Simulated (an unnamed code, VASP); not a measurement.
# Cross-check of Na6Sn2S7 (C2/c) between VASP and the unnamed code, part 2 of 3

Aim: how closely do two programs agree when they are given the same cell, functional and k mesh? Of the first pair: The structure shown is the start of the unnamed-code relaxation below; VASP solves that cell, so the two are compared at the walk's first step.

VASP 6.6.1 and the unnamed code.

So far: The starting structure; the unnamed code: relaxation, PBEsol.

## (3) VASP: single point, PBEsol, start cell, pair 1

Level of this step: PBEsol; plane waves and PAW (Na_pv, Sn_d, S) (VASP).

The same cell, functional, mesh and smearing now go to VASP, with its own data sets.

Lines of VASP's logs that name or quote its potential files are left out.

INCAR reads:

```
SYSTEM = Na6Sn2S7
PREC = Accurate
ENCUT = 400
EDIFF = 1E-06
NELM = 120
ISMEAR = -1
SIGMA = 0.01
LREAL = .FALSE.
ALGO = Normal
GGA = PS
NBANDS = 136
LORBIT = 11
LWAVE = .FALSE.
LCHARG = .FALSE.
ISIF = 2
LASPH = .TRUE.
GGA_COMPAT = .FALSE.
EFERMI = MIDGAP
KPAR = 4
```

POSCAR reads:

```
Na6Sn2S7
1.0
    4.7137130000     -5.3558680000      0.0000000000
    4.7137130000      5.3558680000      0.0000000000
   -4.0388450000      0.0000000000     14.6061810000
Na Sn S
12 4 14
Direct
    0.0460125254      0.7589026932      0.4264431613
    0.2410973745      0.9539875423      0.0735568729
    0.9539876100      0.2410973068      0.5735568729
    0.7589027609      0.0460124577      0.9264431613
    0.5006088946      0.0414027748      0.6364110167
    0.9585972929      0.4993911730      0.8635890176
    0.5682849844      0.4317150834      0.2500000171
    0.4317151511      0.5682849166      0.7500000171
    0.5000000677      0.5000000000      0.0000000171
    0.5000000677      0.5000000000      0.5000000171
    0.4993912408      0.9585972252      0.3635890176
    0.0414028425      0.5006088270      0.1364110167
    0.7517619074      0.9291194594      0.1358678904
    0.0708806084      0.2482381604      0.3641321438
    0.2482382281      0.0708805406      0.8641321438
    0.9291195271      0.7517618396      0.6358678904
    0.2293963243      0.6866336269      0.6029116714
    0.7706038111      0.3133663731      0.3970883628
    0.1417605793      0.2665763211      0.9848838481
    0.7334237466      0.8582394884      0.5151161861
    0.8582395561      0.7334236789      0.0151161861
    0.2665763888      0.1417605116      0.4848838481
    0.2424524965      0.5115662307      0.3199158117
    0.4884338370      0.7575475712      0.1800842225
    0.7575476390      0.4884337693      0.6800842225
    0.5115662984      0.2424524288      0.8199158117
    0.0464978529      0.9535022148      0.2500000171
    0.9535022825      0.0464977852      0.7500000171
    0.6866336946      0.2293962566      0.1029116714
    0.3133664408      0.7706037434      0.8970883628
```

KPOINTS reads:

```
Automatic mesh
0
Gamma
4 4 2
0 0 0
```

The projector-augmented-wave data sets are Na_pv, Sn_d and S (PBE family, release 64).

Started as:

```console
mpirun -np 4 vasp_std
```

Numbers of over 12 decimals in the logs are rounded to 6 here.

The log of the run:

```text
[banner, memory and clock lines left out]
running    4 mpi-ranks, on    1 nodes
 distrk:  each k-point on    1 cores,    4 groups
 distr:  one band on    1 cores,    1 groups

 POSCAR found type information on POSCAR NaSnS
 POSCAR found :  3 types and      30 ions
|                                                                             |
|               ----> ADVICE to this user running VASP <----                  |
|                                                                             |
|     You have a (more or less) 'large supercell' and for larger cells it     |
|     might be more efficient to use real-space projection operators.         |
|     Therefore, try LREAL= Auto in the INCAR file.                           |
|     Mind: For very accurate calculation, you might also keep the            |
|     reciprocal projection scheme (i.e. LREAL=.FALSE.).                      |
|                                                                             |

|                                                                             |
|               ----> ADVICE to this user running VASP <----                  |
|                                                                             |
|     You enforced a specific xc type in the INCAR file but a different       |
|     [... a line on the potential file left out ...]
|     I HOPE YOU KNOW WHAT YOU ARE DOING!                                     |
|                                                                             |

 LDA part: xc-table for (Slater+PW92), standard interpolation
 POSCAR, INCAR and KPOINTS ok, starting setup
 FFT: planning ... GRIDC
 FFT: planning ... GRID_SOFT
 FFT: planning ... GRID
 WAVECAR not read
 entering main loop
       N       E                     dE             d eps       ncg     rms          rms(c)
DAV:   1     0.237147530722E+04    0.23715E+04   -0.89112E+04  3872   0.155E+03
DAV:   2     0.292703834252E+03   -0.20788E+04   -0.20120E+04  3960   0.437E+02
DAV:   3    -0.962366550108E+02   -0.38894E+03   -0.37650E+03  4488   0.196E+02
DAV:   4    -0.127371771145E+03   -0.31135E+02   -0.30737E+02  4496   0.520E+01
DAV:   5    -0.128661704144E+03   -0.12899E+01   -0.12829E+01  4448   0.106E+01    0.190E+01
DAV:   6    -0.122854717798E+03    0.58070E+01   -0.99871E+00  5064   0.120E+01    0.139E+01
DAV:   7    -0.122424281195E+03    0.43044E+00   -0.51479E+00  4968   0.551E+00    0.440E+00
DAV:   8    -0.122380856422E+03    0.43425E-01   -0.70251E-01  5000   0.335E+00    0.184E+00
DAV:   9    -0.122387957382E+03   -0.71010E-02   -0.91331E-02  4560   0.100E+00    0.469E-01
DAV:  10    -0.122389716391E+03   -0.17590E-02   -0.56153E-03  5112   0.288E-01    0.298E-01
DAV:  11    -0.122393525818E+03   -0.38094E-02   -0.51945E-03  4552   0.212E-01    0.108E-01
DAV:  12    -0.122393940427E+03   -0.41461E-03   -0.67416E-04  4416   0.878E-02    0.871E-02
DAV:  13    -0.122394077497E+03   -0.13707E-03   -0.23420E-04  4328   0.367E-02    0.360E-02
DAV:  14    -0.122394115584E+03   -0.38087E-04   -0.42874E-05  4424   0.202E-02    0.254E-02
DAV:  15    -0.122394138733E+03   -0.23149E-04   -0.21938E-05  3248   0.113E-02    0.146E-02
DAV:  16    -0.122394142829E+03   -0.40963E-05   -0.49339E-06  3648   0.693E-03    0.827E-03
DAV:  17    -0.122394143852E+03   -0.10224E-05   -0.24865E-06  3128   0.398E-03    0.332E-03
DAV:  18    -0.122394144131E+03   -0.27920E-06   -0.38784E-07  2680   0.229E-03
   1 F= -.12239414E+03 E0= -.12239414E+03  d E =0.000000E+00
```

Hardware: 4 MPI ranks of Intel Xeon Platinum 8488C (Sapphire Rapids), shared host.

OUTCAR, selected parts (step 3):

```text
ion  position               nearest neighbor table
   1  0.046  0.759  0.426-
   2  0.241  0.954  0.074-
   3  0.954  0.241  0.574-
   4  0.759  0.046  0.926-
   5  0.501  0.041  0.636-
   6  0.959  0.499  0.864-
   7  0.568  0.432  0.250-  29 2.76  18 2.76
   8  0.432  0.568  0.750-  17 2.76  30 2.76
   9  0.500  0.500  0.000-
  10  0.500  0.500  0.500-
  11  0.499  0.959  0.364-
  12  0.041  0.501  0.136-
  13  0.752  0.929  0.136-  29 2.37  24 2.37  21 2.39  27 2.44
  14  0.071  0.248  0.364-  18 2.37  23 2.37  22 2.39  27 2.44
  15  0.248  0.071  0.864-  30 2.37  26 2.37  19 2.39  28 2.44
  16  0.929  0.752  0.636-  17 2.37  25 2.37  20 2.39  28 2.44
  17  0.229  0.687  0.603-  16 2.37   8 2.76
  18  0.771  0.313  0.397-  14 2.37   7 2.76
  19  0.142  0.267  0.985-  15 2.39
  20  0.733  0.858  0.515-  16 2.39
  21  0.858  0.733  0.015-  13 2.39
  22  0.267  0.142  0.485-  14 2.39
  23  0.242  0.512  0.320-  14 2.37
  24  0.488  0.758  0.180-  13 2.37
  25  0.758  0.488  0.680-  16 2.37
  26  0.512  0.242  0.820-  15 2.37
  27  0.046  0.954  0.250-  13 2.44  14 2.44
  28  0.954  0.046  0.750-  15 2.44  16 2.44
  29  0.687  0.229  0.103-  13 2.37   7 2.76
  30  0.313  0.771  0.897-  15 2.37   8 2.76

  LATTYP: Found a base centered monoclinic cell.
 ALAT       =     9.4274260000
 B/A-ratio  =     1.1362312470
 C/A-ratio  =     1.6074694691
 COS(beta)  =    -0.2665147940

 Subroutine GETGRP returns: Found  4 space group operations
 (whereof  2 operations were pure point group operations)

The static configuration has the point symmetry S_2 .
 The point group associated with its full space group is C_2h.

 Found     14 irreducible k-points:

   k-points           NKPTS =     14   k-points in BZ     NKDIM =     14   number of bands    NBANDS=    136

   dimension x,y,z NGX =    48 NGY =   48 NGZ =  100
   dimension x,y,z NGXF=    96 NGYF=   96 NGZF=  200

   ENCUT  =  400.0 eV  29.40 Ry    5.42 a.u.  11.63 11.63 24.71*2*pi/ulx,y,z

   NELECT =     224.0000    total number of electrons

 k-points in reciprocal lattice and weights: Automatic mesh
   0.00000000  0.00000000  0.00000000       0.031
   0.25000000  0.00000000  0.00000000       0.125
   0.50000000  0.00000000  0.00000000       0.062
   0.25000000  0.25000000  0.00000000       0.062
   0.50000000  0.25000000  0.00000000       0.125
  -0.25000000  0.25000000  0.00000000       0.062
   0.50000000  0.50000000  0.00000000       0.031
   0.00000000  0.00000000  0.50000000       0.031
   0.25000000  0.00000000  0.50000000       0.125
[...]
-0.25000000  0.25000000  0.50000000       0.062
   0.50000000  0.50000000  0.50000000       0.031

 average (electrostatic) potential at core
       1 -46.3324       2 -46.3324       3 -46.3324       4 -46.3324       5 -46.5753
       6 -46.5753       7 -46.3129       8 -46.3129       9 -46.2578      10 -46.2578
      11 -46.5753      12 -46.5753      13-104.5284      14-104.5284      15-104.5284
      16-104.5284      17 -88.2031      18 -88.2031      19 -88.1541      20 -88.1541
      21 -88.1541      22 -88.1541      23 -88.2397      24 -88.2397      25 -88.2397
      26 -88.2397      27 -88.9537      28 -88.9537      29 -88.2031      30 -88.2031

 E-fermi :   2.4986

 k-point     1 :       0.0000    0.0000    0.0000
  band No.  band energies     occupation
    ...
    108       1.1949      2.00000
    109       1.2949      2.00000
    110       1.3034      2.00000
    111       1.3090      2.00000
    112       1.4489      2.00000
    113       3.5484      0.00000
    114       4.2732      0.00000
    115       4.5357      0.00000
    116       4.7377      0.00000
    117       5.5750      0.00000
    ...

 k-point     2 :       0.2500    0.0000    0.0000
  band No.  band energies     occupation
    ...
    108       1.1629      2.00000
    109       1.1923      2.00000
    110       1.2623      2.00000
    111       1.3245      2.00000
    112       1.3650      2.00000
    113       3.9980      0.00000
    114       4.3333      0.00000
    115       4.5003      0.00000
    116       4.6500      0.00000
    117       5.5735      0.00000
    ...

 k-point     3 :       0.5000    0.0000    0.0000
  band No.  band energies     occupation
    ...
    108       1.1861      2.00000
    109       1.2226      2.00000
    110       1.2407      2.00000
    111       1.2741      2.00000
    112       1.3676      2.00000
    113       4.2600      0.00000
    114       4.3408      0.00000
    115       4.5474      0.00000
    116       4.7021      0.00000
    117       5.4778      0.00000
    ...

  Total       -1.2780348     -1.0153174     -0.8067082      0.0000000      0.0000000      0.1213143
  in kB       -2.7764739     -2.2057319     -1.7525378      0.0000000      0.0000000      0.2635499
  external PRESSURE =      -2.2449145 kB  Pullay stress =       0.0000000 kB

  energy-cutoff  :      400.00
  volume of cell :      737.50
      direct lattice vectors                 reciprocal lattice vectors
     4.713713000 -5.355868000  0.000000000     0.106073492 -0.093355549  0.029331034
     4.713713000  5.355868000  0.000000000     0.106073492  0.093355549  0.029331034
    -4.038845000  0.000000000 14.606181000     0.000000000  0.000000000  0.068464166

 POSITION                                       TOTAL-FORCE (eV/Angst)
 -----------------------------------------------------------------------------------
      2.07180      3.81815      6.22871        -0.009187      0.002861     -0.019355
      5.33620      3.81815      1.07438         0.009187      0.002861      0.019355
      3.31678     -3.81815      8.37748         0.009187     -0.002861      0.019355
      0.05238     -3.81815     13.53180        -0.009187     -0.002861     -0.019355
     -0.01548     -2.45945      9.29553        -0.005745     -0.006635      0.023658
      3.38464     -2.45945     12.61374         0.005745     -0.006635     -0.023658
      3.70400     -0.73145      3.65155        -0.000000     -0.012571      0.000000
      1.68458      0.73145     10.95464        -0.000000      0.012571      0.000000
      4.71371     -0.00000      0.00000        -0.000000      0.000000      0.000000
      2.69429     -0.00000      7.30309        -0.000000      0.000000      0.000000
      5.40406      2.45945      5.31065         0.005745      0.006635     -0.023658
      2.00394      2.45945      1.99244        -0.005745      0.006635      0.023658
      7.37444      0.94990      1.98451         0.034926      0.022791      0.033692
      0.03356      0.94990      5.31858        -0.034926      0.022791     -0.033692
     -1.98586     -0.94990     12.62167        -0.034926     -0.022791     -0.033692
      5.35502     -0.94990      9.28760         0.034926     -0.022791      0.033692
      1.88284      2.44890      8.80624         0.017581     -0.003577     -0.025832
      3.50575     -2.44890      5.79994        -0.017581      0.003577      0.025832
     -2.05301      0.66850     14.38539        -0.003287      0.022875      0.003487
      5.42217      0.66850      7.52388         0.003287      0.022875     -0.003487
      7.44159     -0.66850      0.22079         0.003287     -0.022875     -0.003487
     -0.03359     -0.66850      7.08230        -0.003287     -0.022875      0.003487
      2.26214      1.44134      4.67275         0.095066      0.032095     -0.025148
      5.14587      1.44134      2.63034        -0.095066      0.032095      0.025148
      3.12644     -1.44134      9.93343        -0.095066     -0.032095      0.025148
      0.24272     -1.44134     11.97584         0.095066     -0.032095     -0.025148
      3.70400      4.85780      3.65155         0.000000     -0.071585      0.000000
      1.68458     -4.85780     10.95464        -0.000000      0.071585      0.000000
      3.90226     -2.44890      1.50315         0.017581      0.003577     -0.025832
      1.48632      2.44890     13.10304        -0.017581     -0.003577      0.025832
 -----------------------------------------------------------------------------------
    total drift:                               -0.002734      0.002055     -0.001123

  FREE ENERGIE OF THE ION-ELECTRON SYSTEM (eV)
  ---------------------------------------------------
  free  energy   TOTEN  =      -122.3941441308 eV

  energy  without entropy=     -122.3941441308  energy(sigma->0) =     -122.39414413

 total charge
# of ion       s       p       d       tot
------------------------------------------
    1        0.049   5.981   0.000   6.030
    2        0.049   5.981   0.000   6.030
    3        0.049   5.981   0.000   6.030
    4        0.049   5.981   0.000   6.030
    5        0.046   5.977   0.000   6.023
    6        0.046   5.977   0.000   6.023
    7        0.058   5.986   0.000   6.044
    8        0.058   5.986   0.000   6.044
    9        0.050   5.982   0.000   6.033
   10        0.050   5.982   0.000   6.033
   11        0.046   5.977   0.000   6.023
   12        0.046   5.977   0.000   6.023
   13        1.060   1.180  10.146  12.386
   14        1.060   1.180  10.146  12.386
   15        1.060   1.180  10.146  12.386
   16        1.060   1.180  10.146  12.386
   17        1.328   2.382   0.000   3.710
   18        1.328   2.382   0.000   3.710
   19        1.326   2.395   0.000   3.721
   20        1.326   2.395   0.000   3.721
   21        1.326   2.395   0.000   3.721
   22        1.326   2.395   0.000   3.721
   23        1.331   2.380   0.000   3.710
   24        1.331   2.380   0.000   3.710
   25        1.331   2.380   0.000   3.710
   26        1.331   2.380   0.000   3.710
   27        1.344   2.362   0.000   3.706
   28        1.344   2.362   0.000   3.706
   29        1.328   2.382   0.000   3.710
   30        1.328   2.382   0.000   3.710
--------------------------------------------------
tot         23.463 109.838  40.584 173.884

[... 3 further parts left out ...]
```

The run ends at a pressure of -0.22 GPa, with forces up to 0.10 eV/Å.

## (4) Comparison

Known differences besides the potentials themselves: the data sets hold 248 valence electrons in the unnamed code (on its default PAW (the set named soft_2) files) and 224 in VASP; the cutoff is 420 eV in the unnamed code and 400 eV in VASP; the unnamed code makes its cores anew for this functional, VASP keeps those of its PBE data sets. Total energies have different zeros and are not compared.

Forces on 10 of the 30 atoms, those with the largest forces and the largest differences (eV/Å; atoms numbered as in POSCAR):

```tsv
atom	unnamed code x, y, z	VASP x, y, z
Sn13	0.040, 0.015, 0.040	0.035, 0.023, 0.034
S18	-0.030, 0.022, 0.029	-0.018, 0.004, 0.026
S23	0.113, 0.036, -0.030	0.095, 0.032, -0.025
S24	-0.113, 0.036, 0.030	-0.095, 0.032, 0.025
S25	-0.113, -0.036, 0.030	-0.095, -0.032, 0.025
S26	0.113, -0.036, -0.030	0.095, -0.032, -0.025
S27	0.000, -0.081, 0.000	0.000, -0.072, 0.000
S28	0.000, 0.081, 0.000	0.000, 0.072, 0.000
S29	0.030, 0.022, -0.029	0.018, 0.004, -0.026
S30	-0.030, -0.022, 0.029	-0.018, -0.004, 0.026
```

The forces differ by 7.3 meV/Å r.m.s., which is 25.1 % of the r.m.s. force of 0.029 eV/Å (both taken over all components).

## (5) the unnamed code: relaxation, PBEsol

This run makes the geometry at which the two programs are then compared. The cell compared in this pair holds 730.54 Å³, against 737.50 Å³ for the pair before.

The structure compared here is the end of the unnamed-code relaxation.

This is the run of step 2 again, met here at its other cell.

(Continued in part 3 of 3.)

[Lines on the potential files, build, host, timing and source positions are cut from VASP's logs without a mark.]

[Logs are printed without paths, hosts, clocks, repeated set-up lines and the standing remarks that a program may print on its own settings, such as how far it seeks lower states.]

[Hosts, paths, dates, database ids (printed as entryN), source tags and the programs' standing remarks are cut or masked in the printed files.]

[VASP runs that did not converge can be left out without a line of their own.]
